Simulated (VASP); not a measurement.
# The (1 0 0) face of Zn2SeS in VASP

How does the (1 0 0) face of Zn2SeS behave as a surface? The start is a computed cell from the Materials Project.

Calculated with VASP 6.6.1; PBE; plane waves and PAW (Zn, S, Se).

Most raw output is cut from this account.

## Step 1: The starting structure

The cell holds 14 atoms: 7 Zn, 4 S and 3 Se. Its edges and angles: a = 3.909 Å, b = 5.522 Å, c = 26.728 Å, α = 90.0°, β = 90.0°, γ = 90.0°. It derives from Zn2SeS. The (1 0 0) slab of Zn2SeS, cut from the database cell. Vacuum lies along c.

Structure file:

```
Zn S Se
1.0
     3.90929    0.00000    0.00000
     0.00000    5.52212    0.00000
     0.00000    0.00000   26.72786
Zn S Se
7 4 3
Direct
  0.00000 0.23694 0.28061
  0.50000 0.76306 0.35374
  0.00000 0.23694 0.42687
  0.50000 0.76306 0.50000
  0.00000 0.23694 0.57313
  0.50000 0.76306 0.64626
  0.00000 0.23694 0.71939
  0.50000 0.00000 0.28061
  0.50000 0.00000 0.42687
  0.50000 0.00000 0.57313
  0.50000 0.00000 0.71939
  0.00000 0.50000 0.35374
  0.00000 0.50000 0.50000
  0.00000 0.50000 0.64626
```

## Step 2: Surface relaxation

The free atoms relax, while those held by selective dynamics keep their cut positions.

File INCAR:

```
SYSTEM = Zn7Se3S4
PREC = Normal
ENCUT = 300
EDIFF = 1E-05
NELM = 120
ISMEAR = 0
SIGMA = 0.05
LREAL = Auto
ALGO = Fast
GGA = PE
NBANDS = 78
LORBIT = 11
LWAVE = .FALSE.
LCHARG = .FALSE.
NCORE = 2
IBRION = 2
NSW = 40
ISIF = 2
EDIFFG = -0.03
POTIM = 0.4
MAXMIX = 40
IDIPOL = 3
LDIPOL = .TRUE.
DIPOL = 0.5 0.5 0.5
```

File POSCAR:

```
Zn7Se3S4
1.0
    3.9092870600      0.0000000000      0.0000000000
    0.0000000000      5.5221151400      0.0000000000
    0.0000000000      0.0000000000     26.7278611800
Zn S Se
7 4 3
Selective dynamics
Direct
    0.0000000000      0.2369363700      0.2806060700  F F F
    0.5000000000      0.7630636300      0.3537373800  F F F
    0.0000000000      0.2369363700      0.4268686900  F F F
    0.5000000000      0.7630636300      0.5000000000  T T T
    0.0000000000      0.2369363700      0.5731313100  T T T
    0.5000000000      0.7630636300      0.6462626200  T T T
    0.0000000000      0.2369363700      0.7193939300  T T T
    0.5000000000      0.0000000000      0.2806060700  F F F
    0.5000000000      0.0000000000      0.4268686900  F F F
    0.5000000000      0.0000000000      0.5731313100  T T T
    0.5000000000      0.0000000000      0.7193939300  T T T
    0.0000000000      0.5000000000      0.3537373800  F F F
    0.0000000000      0.5000000000      0.5000000000  T T T
    0.0000000000      0.5000000000      0.6462626200  T T T
```

File KPOINTS:

```
Automatic mesh
0
Gamma
4 3 1
0 0 0
```

Potentials, in the order of the species: Zn, S and Se (PBE family, release 64).

Command:

```bash
$ mpirun -np 2 vasp_std
```

Run time: 5.3 min. Hardware: 2 MPI ranks of AMD EPYC 7R43, shared host; peak memory 0.33 GiB.

The gap is read on the k-mesh alone, so it is an upper bound where the band edges lie off the mesh. The run keeps the 2 symmetry operations of its start, so it cannot find a distortion of lower symmetry.

Step by step:

```
step  energy less that of the first step (eV)  largest force (eV/Å)
   1                                   0.0000                1.4160
   2                                  -0.1134                1.0859
   3                                  -0.2322                0.5662
   4                                  -0.1477                1.1738
   5                                  -0.2475                0.6599
   6                                  -0.3073                0.4809
   7                                  -0.3642                0.1818
   8                                  -0.3660                0.2418
   9                                  -0.3662                0.2186
  10                                  -0.3755                0.1379
  11                                  -0.3755                0.1305
  12                                  -0.3797                0.0786
  13                                  -0.3813                0.1052
  14                                  -0.3838                0.0434
  15                                  -0.3846                0.0503
  16                                  -0.3854                0.0383
  17                                  -0.3855                0.0488
  18                                  -0.3860                0.0290
```

The atoms that moved most (Å):

```
atom     dx      dy      dz  length
 Zn7  0.000  -0.283  -0.270   0.391
 S11  0.000  -0.040   0.219   0.223
 Zn6  0.000   0.091   0.152   0.178
Se14  0.000   0.068   0.085   0.109
 S10  0.000   0.042   0.074   0.085
 Zn5  0.000   0.068   0.044   0.081
 Zn4  0.000   0.057   0.046   0.073
Se13  0.000   0.032   0.008   0.033
```

Final coordinates:

```cif
data_structure
_symmetry_space_group_name_H-M 'P 1'
_symmetry_Int_Tables_number 1
_cell_length_a 3.9093
_cell_length_b 5.5221
_cell_length_c 26.7279
_cell_angle_alpha 90.000
_cell_angle_beta 90.000
_cell_angle_gamma 90.000
_cell_volume 576.99
loop_
_atom_site_label
_atom_site_type_symbol
_atom_site_fract_x
_atom_site_fract_y
_atom_site_fract_z
_atom_site_occupancy
Zn1 Zn 0.00000 0.23694 0.28061 1
Zn2 Zn 0.50000 0.76306 0.35374 1
Zn3 Zn 0.00000 0.23694 0.42687 1
Zn4 Zn 0.50000 0.77332 0.50172 1
Zn5 Zn 0.00000 0.24927 0.57477 1
Zn6 Zn 0.50000 0.77963 0.65197 1
Zn7 Zn 0.00000 0.18572 0.70931 1
S8 S 0.50000 0.00000 0.28061 1
S9 S 0.50000 0.00000 0.42687 1
S10 S 0.50000 0.00753 0.57588 1
S11 S 0.50000 0.99272 0.72759 1
Se12 Se 0.00000 0.50000 0.35374 1
Se13 Se 0.00000 0.50581 0.50030 1
Se14 Se 0.00000 0.51226 0.64945 1
```

A gap read on the k-mesh alone can miss the band edges.

Numbers from this step:

```
electronic cycles                               : 164
electrons                                       : 126
free energy (TOTEN)                             : -43.76 eV
Fermi energy                                    : -1.455 eV
labelled metallic, from the levels on this mesh : no
dipole moment                                   : 0, 0, 0.05828 e·Å
gap on the k-mesh                               : 1.535 eV
least direct gap on the k-mesh                  : 1.535 eV
```

The run ended after 18 ionic steps, 0.386 eV below its first step, once the forces on the free atoms met EDIFFG = -0.03.

Only the dipole across the slab is computed (IDIPOL = 3); zeros along the plane are no results.

VASP counts the dipole in electrons times Å, so a positive number points the physical dipole along −c.

## Step 3: Vacuum level and density of states

A static run writes the electrostatic potential without exchange and correlation (LVHAR), which is flat in the vacuum and gives the level to count from. The dipole correction cancels the field that unlike faces would set up across the vacuum.

File INCAR:

```
SYSTEM = Zn7Se3S4
PREC = Normal
ENCUT = 300
EDIFF = 1E-06
NELM = 120
ISMEAR = 0
SIGMA = 0.05
LREAL = Auto
ALGO = Fast
GGA = PE
NBANDS = 96
LORBIT = 11
LWAVE = .TRUE.
LCHARG = .TRUE.
IDIPOL = 3
LDIPOL = .TRUE.
DIPOL = 0.5 0.5 0.501
LVHAR = .TRUE.
LVACPOTAV = .TRUE.
LELF = .TRUE.
NEDOS = 1500
```

File POSCAR:

```
Zn7Se3S4
1.0
    3.9092870600      0.0000000000      0.0000000000
    0.0000000000      5.5221151400      0.0000000000
    0.0000000000      0.0000000000     26.7278611800
Zn S Se
7 4 3
Direct
    0.0000000000      0.2369363700      0.2806060700
    0.5000000000      0.7630636300      0.3537373800
    0.0000000000      0.2369363700      0.4268686900
    0.5000000000      0.7733230470      0.5017238875
    0.0000000000      0.2492735771      0.5747720325
    0.5000000000      0.7796318995      0.6519652282
    0.0000000000      0.1857203761      0.7093099050
    0.5000000000      0.0000000000      0.2806060700
    0.5000000000      0.0000000000      0.4268686900
    0.5000000000      0.0075335597      0.5758846134
    0.5000000000      0.9927206295      0.7275894307
    0.0000000000      0.5000000000      0.3537373800
    0.0000000000      0.5058125932      0.5002980335
    0.0000000000      0.5122552102      0.6494549694
```

KPOINTS is that of step 2.

Command:

```bash
$ mpirun -np 2 vasp_std
```

Wall time 78 s (2 MPI ranks); peak memory 0.34 GiB; 2.6 min of CPU time.

Numbers from this step:

```yaml
electronic_cycles: 25
fermi_energy: -1.452 eV
dipole_moment: 0, 0, 0.05763 e·Å
vacuum_levels: 3.991, 3.507 eV
ionisation_potentials_of_the_upper_and_lower_face: 5.667, 5.183 eV
electron_affinities_of_the_upper_and_lower_face: 4.133, 3.649 eV
```

The density of states has structure finer than the step of the table below, so its rows give means over 0.5 eV, whole bins alone (the curve runs from -12.0 to 9.41 eV). Peaks (eV: height): total -6.37: 139, -6.03: 122, -1.02: 20.3, 7.12: 20.6; Zn s -4.58: 3.79, 3.98: 1.88, 4.32: 2.62, 4.57: 2.13; Zn p 6.61: 2.15, 7.03: 2.83, 7.88: 2.32, 8.56: 2.25; Zn d -6.37: 123, -6.03: 117; S s -11.79: 3.89, -11.62: 4.38.

Means over bins of 0.084 eV. The density of states by energy, zero at the valence-band top; means over each step; values in states/eV/cell:

| energy (eV) | total | Zn s | Zn p | Zn d | S s | S p | Se p |
| --- | --- | --- | --- | --- | --- | --- | --- |
| -11.5 | 4.06 | 0.0793 | 0.0949 | 0.150 | 2.45 | 0.00897 | 9.7e-4 |
| -11.0 | 0 | 0 | 0 | 0 | 7.7e-5 | 0 | 0 |
| -10.5 | 0 | 0 | 0 | 0 | 0 | 0 | 0 |
| -10.0 | 0 | 0 | 0 | 0 | 0 | 0 | 0 |
| -9.5 | 0 | 0 | 0 | 0 | 0 | 0 | 0 |
| -9.0 | 0 | 0 | 0 | 0 | 0 | 0 | 0 |
| -8.5 | 0 | 0 | 0 | 0 | 0 | 0 | 0 |
| -8.0 | 0 | 0 | 0 | 0 | 0 | 0 | 0 |
| -7.5 | 0 | 0 | 0 | 0 | 0 | 0 | 0 |
| -7.0 | 0.00277 | 4.3e-5 | 3.9e-6 | 0.00232 | 0 | 1.2e-4 | 3.5e-5 |
| -6.5 | 59.9 | 0.407 | 0.134 | 52.9 | 0.00975 | 1.37 | 0.934 |
| -6.0 | 78.6 | 0.306 | 0.0801 | 73.9 | 0.171 | 0.363 | 0.370 |
| -5.5 | 2.02 | 0.00794 | 0.00580 | 1.87 | 0.0274 | 0.00494 | 0.00378 |
| -5.0 | 2.80 | 0.501 | 0.0952 | 0.336 | 0.0189 | 0.386 | 0.290 |
| -4.5 | 11.4 | 2.52 | 0.204 | 1.39 | 0.101 | 1.47 | 1.31 |
| -4.0 | 4.71 | 0.913 | 0.110 | 0.667 | 0.0988 | 0.556 | 0.580 |
| -3.5 | 5.34 | 0.896 | 0.172 | 0.701 | 0.122 | 0.808 | 0.550 |
| -3.0 | 5.08 | 0.283 | 0.392 | 0.487 | 0.0504 | 1.13 | 0.501 |
| -2.5 | 10.3 | 0.315 | 0.924 | 0.800 | 0.0560 | 2.12 | 1.59 |
| -2.0 | 11.8 | 0.281 | 1.06 | 0.842 | 0.0570 | 2.55 | 2.04 |
| -1.5 | 13.4 | 0.130 | 1.18 | 1.01 | 0.0264 | 3.42 | 2.33 |
| -1.0 | 9.97 | 0.0802 | 0.700 | 0.795 | 0.0271 | 2.69 | 1.83 |
| -0.5 | 8.55 | 0.0238 | 0.430 | 0.718 | 0.0146 | 2.18 | 2.03 |
| 0.0 | 1.02 | 0.00358 | 0.0407 | 0.117 | 0.00122 | 0.228 | 0.309 |
| 0.5 | 0 | 0 | 0 | 0 | 0 | 0 | 0 |
| 1.0 | 0 | 0 | 0 | 0 | 0 | 0 | 0 |
| 1.5 | 0.335 | 0.0781 | 0.00789 | 0.00525 | 0.0299 | 0.0190 | 0.00653 |
| 2.0 | 0.569 | 0.104 | 0.0401 | 0.0110 | 0.0275 | 0.0488 | 0.0332 |
| 2.5 | 3.61 | 0.570 | 0.387 | 0.0582 | 0.0636 | 0.271 | 0.179 |
| 3.0 | 2.64 | 0.523 | 0.180 | 0.0582 | 0.153 | 0.176 | 0.0964 |
| 3.5 | 6.07 | 0.941 | 0.514 | 0.150 | 0.221 | 0.426 | 0.223 |
| 4.0 | 9.37 | 1.58 | 0.687 | 0.287 | 0.194 | 0.689 | 0.418 |
| 4.5 | 10.3 | 1.78 | 0.716 | 0.290 | 0.187 | 0.746 | 0.568 |
| 5.0 | 5.85 | 0.631 | 0.484 | 0.158 | 0.0821 | 0.469 | 0.272 |
| 5.5 | 7.66 | 0.577 | 0.600 | 0.176 | 0.0752 | 0.432 | 0.358 |
| 6.0 | 9.73 | 0.583 | 0.973 | 0.250 | 0.0599 | 0.626 | 0.476 |
| 6.5 | 12.9 | 0.304 | 1.73 | 0.316 | 0.0591 | 0.556 | 0.370 |
| 7.0 | 16.0 | 0.255 | 2.40 | 0.414 | 0.0861 | 0.588 | 0.644 |
| 7.5 | 11.9 | 0.118 | 1.40 | 0.332 | 0.0925 | 0.460 | 0.373 |
| 8.0 | 13.4 | 0.159 | 1.54 | 0.365 | 0.0838 | 0.566 | 0.599 |
| 8.5 | 13.4 | 0.126 | 1.55 | 0.411 | 0.0595 | 0.579 | 0.638 |
| 9.0 | 6.39 | 0.0771 | 0.501 | 0.203 | 0.0290 | 0.333 | 0.259 |

The planar average of the electrostatic potential oscillates, so the rows of the table below give means over windows of 2 Å about each position, cut where the curve ends. Its maxima inside the range that stand out by 2 % of the span (Å: eV): 8.5: 1.39, 10.5: 1.14, 12.4: 1.31, 14.4: 1.31, 16.4: 1.44, 18.5: 0.334. Its minima: 7.5: -5.30, 9.5: -4.22, 11.4: -5.52, 13.4: -4.32, 15.4: -5.51, 17.5: -4.52, 19.4: -4.91.

Zero at the Fermi level. The planar average of the electrostatic potential by height; means over each step:

```
height (Å)  planar average of the electrostatic potential (eV)
      1.00                                                4.99
      3.00                                                4.97
      5.00                                                4.89
      7.00                                              -0.681
      9.00                                               -1.92
     11.00                                               -2.25
     13.00                                               -2.01
     15.00                                               -2.08
     17.00                                               -2.11
     19.00                                               -1.93
     21.00                                                4.69
     23.00                                                5.45
     25.00                                                5.45
```

Density of states in the PAW spheres, an atom over height of the layer and energy from the Fermi level.

Ten even steps from '0' (0.00 states/eV) to '9' (1.33 states/eV), each cell a mean:
```
00000000
00000000
00000000
01000000
32121202
53131313
31122203
54343429
23344329
34444426
33333314
34343313
24333324
12434313
11212213
00101000
11111122
11011131
11111110
32111221
23334442
14454321
```
Columns: height of the layer (Å) from 7.5 to 19.4 (not evenly spaced); rows upwards: energy from the Fermi level (eV) from -4.9 to 0.5.

Force by atom:

| atom | x (eV/Å) | y (eV/Å) | z (eV/Å) | size |
| --- | --- | --- | --- | --- |
| Zn1 | 0.00 | -1.12 | 0.86 | 1.41 |
| Zn2 | 0.00 | 0.33 | -0.11 | 0.35 |
| Zn3 | 0.00 | -0.12 | 0.12 | 0.17 |
| Zn4 | 0.00 | -0.02 | 0.01 | 0.02 |
| Zn5 | 0.00 | -0.01 | 0.01 | 0.01 |
| Zn6 | 0.00 | 0.01 | 0.01 | 0.01 |
| Zn7 | 0.00 | 0.01 | 0.01 | 0.02 |
| S8 | 0.00 | 0.53 | -0.76 | 0.93 |
| S9 | 0.00 | 0.08 | 0.22 | 0.23 |
| S10 | 0.00 | -0.01 | -0.01 | 0.01 |
| S11 | 0.00 | -0.01 | 0.03 | 0.03 |
| Se12 | 0.00 | 0.36 | -0.41 | 0.55 |
| Se13 | 0.00 | -0.01 | 0.01 | 0.01 |
| Se14 | 0.00 | -0.02 | 0.02 | 0.02 |

Electrostatic potential energy in the cb plane at fractional x = 0.000, with atoms of Zn and Se within 0.2 Å of it. With pseudopotentials it is smooth inside the atoms' cores, unlike the true potential.

Values in eV, 8 rows by 16 columns, each cell a mean:
```
  4   4   4   4   4   3   3   3   3   3   2   3   3   3   3   2
  4   4   4   4   4   4   3   2   2   3   3   2   2   3   3   2
  4   4   4   4   3   3   3  -6 -13   2   3  -9 -13   2   3 -10
  4   3   3   3   3   2   1 -27 -35  -2   1 -30 -34  -1   1 -30
  4   3   3   3   2  -3  -6 -24 -35  -5  -5 -25 -32  -5  -6 -24
  4   3   3   3   1  -9 -10  -5  -5  -9 -10  -4  -4  -9 -10  -3
  4   4   3   3   2  -8 -10  -1   1  -9 -10   0   1  -9 -10   0
  4   4   4   3   3  -1  -4   2   2  -2  -4   2   2  -1  -2   2
```
Columns run along c (16.0 Å, from fractional 0.05 to 0.65 of the cell; values clipped at the 3rd and 97th percentile), rows up along b (5.5 Å). Atoms in or near the plane, at fractional coordinates: Zn at (0.28, 0.24), Zn at (0.43, 0.24), Zn at (0.57, 0.25), Se at (0.35, 0.50), Se at (0.50, 0.51), Se at (0.65, 0.51).

Valence density in the cb plane at fractional x = 0.000, with atoms of Zn and Se within 0.2 Å of it. It is the smooth field of the valence electrons, not physical close to the nuclei.

Ten steps, logarithmic in the rise over the least value, from '0' (0 e/Å³) to '9' (16 e/Å³), each cell a mean:
```
00000000000000000011111111111111111111111111
00000000000000000001111111111111111111111111
00000000000000000000011111111111111111111111
00000000000000000000001112211111111122111101
00000000000000000000011123332111112233321111
00000000000000000000111233433211112333332111
00000000000000000001112333233211123322332111
00000000000000000011112342034321123421332211
00000000000000000111222344343322223433433232
00000000000000000124664333333356633333333576
00000000000000001137996322222479952222224899
00000000000000001137997311112489962111124899
00000000000000001125775211111368742111113576
00000000000000001112332111111123321111111232
00000000000000000111111111011111111110111111
```
Columns run along c (16.0 Å, from fractional 0.00 to 0.60 of the cell), rows up along b (5.5 Å). Atoms in or near the plane, at fractional coordinates: Zn at (0.28, 0.24), Zn at (0.43, 0.24), Zn at (0.57, 0.25), Se at (0.35, 0.50), Se at (0.50, 0.51).

ELF in the cb plane at fractional x = 0.000, with atoms of Zn and Se within 0.2 Å of it. It is the smooth field of the valence electrons, not physical close to the nuclei.

Values, 8 rows by 16 columns, each cell a mean:
```
0.00 0.00 0.00 0.07 0.01 0.04 0.05 0.02 0.03 0.04 0.05 0.03 0.03 0.03 0.04 0.03
0.00 0.00 0.00 0.04 0.01 0.01 0.02 0.18 0.30 0.05 0.02 0.24 0.31 0.04 0.02 0.25
0.00 0.00 0.00 0.01 0.00 0.01 0.14 0.64 0.77 0.30 0.14 0.70 0.76 0.27 0.16 0.71
0.00 0.00 0.00 0.00 0.01 0.07 0.39 0.76 0.66 0.52 0.33 0.75 0.68 0.49 0.36 0.75
0.00 0.00 0.00 0.01 0.13 0.13 0.27 0.79 0.78 0.47 0.29 0.80 0.79 0.41 0.28 0.80
0.00 0.00 0.00 0.02 0.13 0.13 0.07 0.47 0.68 0.18 0.08 0.52 0.63 0.14 0.10 0.50
0.00 0.00 0.00 0.03 0.10 0.15 0.08 0.15 0.17 0.14 0.10 0.17 0.16 0.15 0.12 0.15
0.00 0.00 0.00 0.02 0.04 0.15 0.16 0.06 0.03 0.13 0.15 0.06 0.03 0.13 0.14 0.05
```
Columns run along c (16.0 Å, from fractional 0.05 to 0.65 of the cell), rows up along b (5.5 Å). Atoms in or near the plane, at fractional coordinates: Zn at (0.28, 0.24), Zn at (0.43, 0.24), Zn at (0.57, 0.25), Se at (0.35, 0.50), Se at (0.50, 0.51), Se at (0.65, 0.51).

The density of states holds every band computed, so its fall toward the upper end of the range is no gap.

The map of layer states is cut here 0.5 eV above the Fermi level, so it leaves out the states above that, and it starts at -5 eV, leaving out a taller peak below that would set the scale.

The vacuum level lies 5.67 eV above the highest filled level at the upper face; the two faces differ by 0.48 eV, the step that the slab's dipole of 0.058 e·Å makes.

VASP counts the dipole in electrons times Å, so a positive number points the physical dipole along −c.

The program found no field-free point at its default tolerance, but its printed level agrees with the flat part of the planar average.

## Step 4: Tunnelling image, filled states within 0.5 eV

A partial density over this window, at constant height above the top atom, is the Tersoff-Hamann picture of a tunnelling image.

File INCAR:

```
SYSTEM = Zn7Se3S4
PREC = Normal
ENCUT = 300
EDIFF = 1E-05
NELM = 120
ISMEAR = 0
SIGMA = 0.05
LREAL = Auto
ALGO = Fast
GGA = PE
NBANDS = 96
LWAVE = .FALSE.
LCHARG = .FALSE.
ISTART = 1
LPARD = .TRUE.
NBMOD = -2
EINT = -2.176 -1.656
LSEPB = .FALSE.
LSEPK = .FALSE.
```

POSCAR is that of step 3.

KPOINTS is that of step 3.

The run starts from files that an earlier step left in the folder.

Command:

```bash
$ mpirun -np 2 vasp_std
```

Run time: 3.2 s. Hardware: 2 MPI ranks.

Local density of states in the window along a and b. Constant height, 2.5 Å above the top atom.

Ten even steps from '0' (0.33 × 1e-5 e/Å³) to '9' (6.38 × 1e-5 e/Å³), each cell a mean:
```
111122334556778889998887765543322111
111222344566788999999988766544322211
111222344566788999999988766544322211
111222334456677888888877665443322211
111122233445566677777666554433222111
111111222333444555555544433322211111
111111112222233333333333222221111111
000001111111122222222222111111110000
000000000011111111111111111000000000
000000000000000000000000000000000000
000000000000000000000000000000000000
000000000000000000000000000000000000
000000000000000000000000000000000000
000000000000000000000000000000000000
000000000000000000000000000000000000
000000000000000111111100000000000000
000000000111111111111111111100000000
000000111111122222222222111111100000
000001111222223333333332222211110000
000011122233334444444443333222111000
001111223344455556665555444332211110
111112233445666777777766654433221111
```
Columns: along a (fractional) from 0 to 0.972; rows upwards: along b (fractional) from 0 to 0.979.

Partial charge density in the cb plane at fractional x = 0.000, with atoms of Zn and Se within 0.2 Å of it. It is the smooth field of the valence electrons, not physical close to the nuclei.

Ten even steps from '0' (-5.28 × 1e-2 Å⁻³) to '9' (8.63 × 1e-2 Å⁻³), each cell a mean:
```
33333333333333333333333333333333333333333333
33333333333333333333333333333333333333333333
33333344433333333333333333333333333333333333
33333444443333334444333333344333333333333333
33334466644333444454433334444443333333333333
33444469754334444565443334444444333333333333
34456427854334553266443344433444333333333333
44569503654334563155443344433444333333333333
44469954443334565454433334444444333333333333
44457864433444455444444434444443333333333333
69644554334664444443355533344434433333333333
99533443345764333333455543333334543333333333
75433333344544333333344433333334543333333333
44433333333333333333333333333333443333333333
33333333333333333333333333333333333333333333
```
Columns run along c (16.0 Å, from fractional 0.28 to 0.87 of the cell), rows up along b (5.5 Å). Atoms in or near the plane, at fractional coordinates: Zn at (0.28, 0.24), Zn at (0.43, 0.24), Zn at (0.57, 0.25), Zn at (0.71, 0.19), Se at (0.35, 0.50), Se at (0.50, 0.51), Se at (0.65, 0.51).

Shared out to the nearest atoms, the partial charge density (by size) has 43 % on S; its largest share on one atom is 28 % (S8), and it takes 7 of the 14 atoms to pass 80 %.

Between its 5th and 95th percentile the partial density varies by a factor of 13, which sets the contrast of the image.

(Part 1 of 2 ends here.)

[Lines on the potential files, build, host, timing and source positions are cut from VASP's logs without a mark.]

[Logs are printed without paths, hosts, clocks, repeated set-up lines and the standing remarks that a program may print on its own settings, such as how far it seeks lower states.]

[Hosts, paths, dates, database ids (printed as entryN), source tags and the programs' standing remarks are cut or masked in the printed files.]

[In band tables of VASP the shares of atoms and orbitals are scaled to a sum of 1 inside the atoms' spheres.]

[Runs that stopped without an error message from VASP are left out.]
